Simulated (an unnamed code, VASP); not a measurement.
Given: the input of a run of VASP 6.6.1 on KPt.

File INCAR:

```
  ALGO = Normal
  EDIFF = 1E-7
  ENCUT = 520
  GGA = PE
  ISIF = 2
  ISMEAR = -1
  LASPH = T
  LCHARG = T
  LELF = T
  LREAL = F
  LVHAR = T
  LWAVE = F
  NBANDS = 16
  NELM = 100
  PREC = Accurate
  SIGMA = 0.05
```

Contents of KPOINTS:

```
k-points
0
Gamma
  10 10 5
```

The input POSCAR:

```
KPt
1.0
    3.0008472788      0.0000000000      0.0000000000
   -1.5004236394      2.5988099763      0.0000000000
    0.0000000000      0.0000000000      5.3455780000
Pt K
1 1
Direct
    0.6786860000      0.3456530000      0.0056340000
   -0.0249640000     -0.0134470000      0.5038930000
```

Potentials or basis: VASP PAW PBE potentials, release 64 (Pt, K_sv).

Run with:

```console
$ cat potpaw_PBE.64/Pt/POTCAR potpaw_PBE.64/K_sv/POTCAR > POTCAR
$ mpirun -np 1 vasp_std > vasp.out
```

**Question.** Set up the same calculation for the unnamed code. Potentials there: unnamed-code PAW.

**Answer.** As run (the cutoff follows the program's own potentials):

input.yaml

```yaml
crystal:
  lattice:
    - [3.0008472788, 0.0, 0.0]
    - [-1.5004236394, 2.5988099763, 0.0]
    - [0.0, 0.0, 5.345578]
  atoms:
    - { symbol: Pt, position: [0.678686, 0.345653, 0.005634] }
    - { symbol: K, position: [-0.024964, -0.013447, 0.503893] }
hamiltonian:
  xc: pbe
  pseudopotentials: { kind: paw }
kpoints:
  mp_grid: { grid: [10, 10, 5] }
scf:
  occupations: { method: fermi_dirac, width: 0.05 }
output:
  forces: true
  stress: true
  eigenvalues: true
```

Potentials or basis: unnamed-code PAW.

Command:

```console
$ dft run input.yaml --threads 2 --pin off --max-ram 5120MiB --backend cpu --events-out ev --progress --plain --runs-dir out
```

Both were run:

|  | VASP | unnamed code | unnamed code less VASP |
| --- | --- | --- | --- |
| gap on the k mesh at the Fermi level (eV) | none | none | - |
| pressure (GPa) | 0.5 | 0.4 | -0.16 |
| largest component of the traceless stress (GPa) | 0.64 | 0.61 | -0.027 |
| rms of the force components (eV/Å) | 0.031 | 0.030 | -0.0006 |

Atom by atom the forces differ by 0.001 eV/Å (rms over components). A gap of «none» marks a metal or a gap that the smearing closes. The two sets of potentials don't hold the same shells in valence.

The runs have no spin-orbit coupling, so splittings on Pt are missing.

Time and hardware:

|  | VASP | unnamed code |
| --- | --- | --- |
| wall time | not given | 7 s |
| run on | 1 core | 2 threads |
| processor | Intel Xeon 6975P-C (Granite Rapids) | Arm Neoverse V2 |
| launch command | `mpirun -np 1 vasp_std > vasp.out` | `dft run input.yaml --threads 2 --pin off --max-ram 5120MiB --backend cpu --events-out ev --progress --plain --runs-dir out` |

Each run was timed once on a shared host, so it is rough. A time includes anything else that the run computed. The unnamed code was a development build.
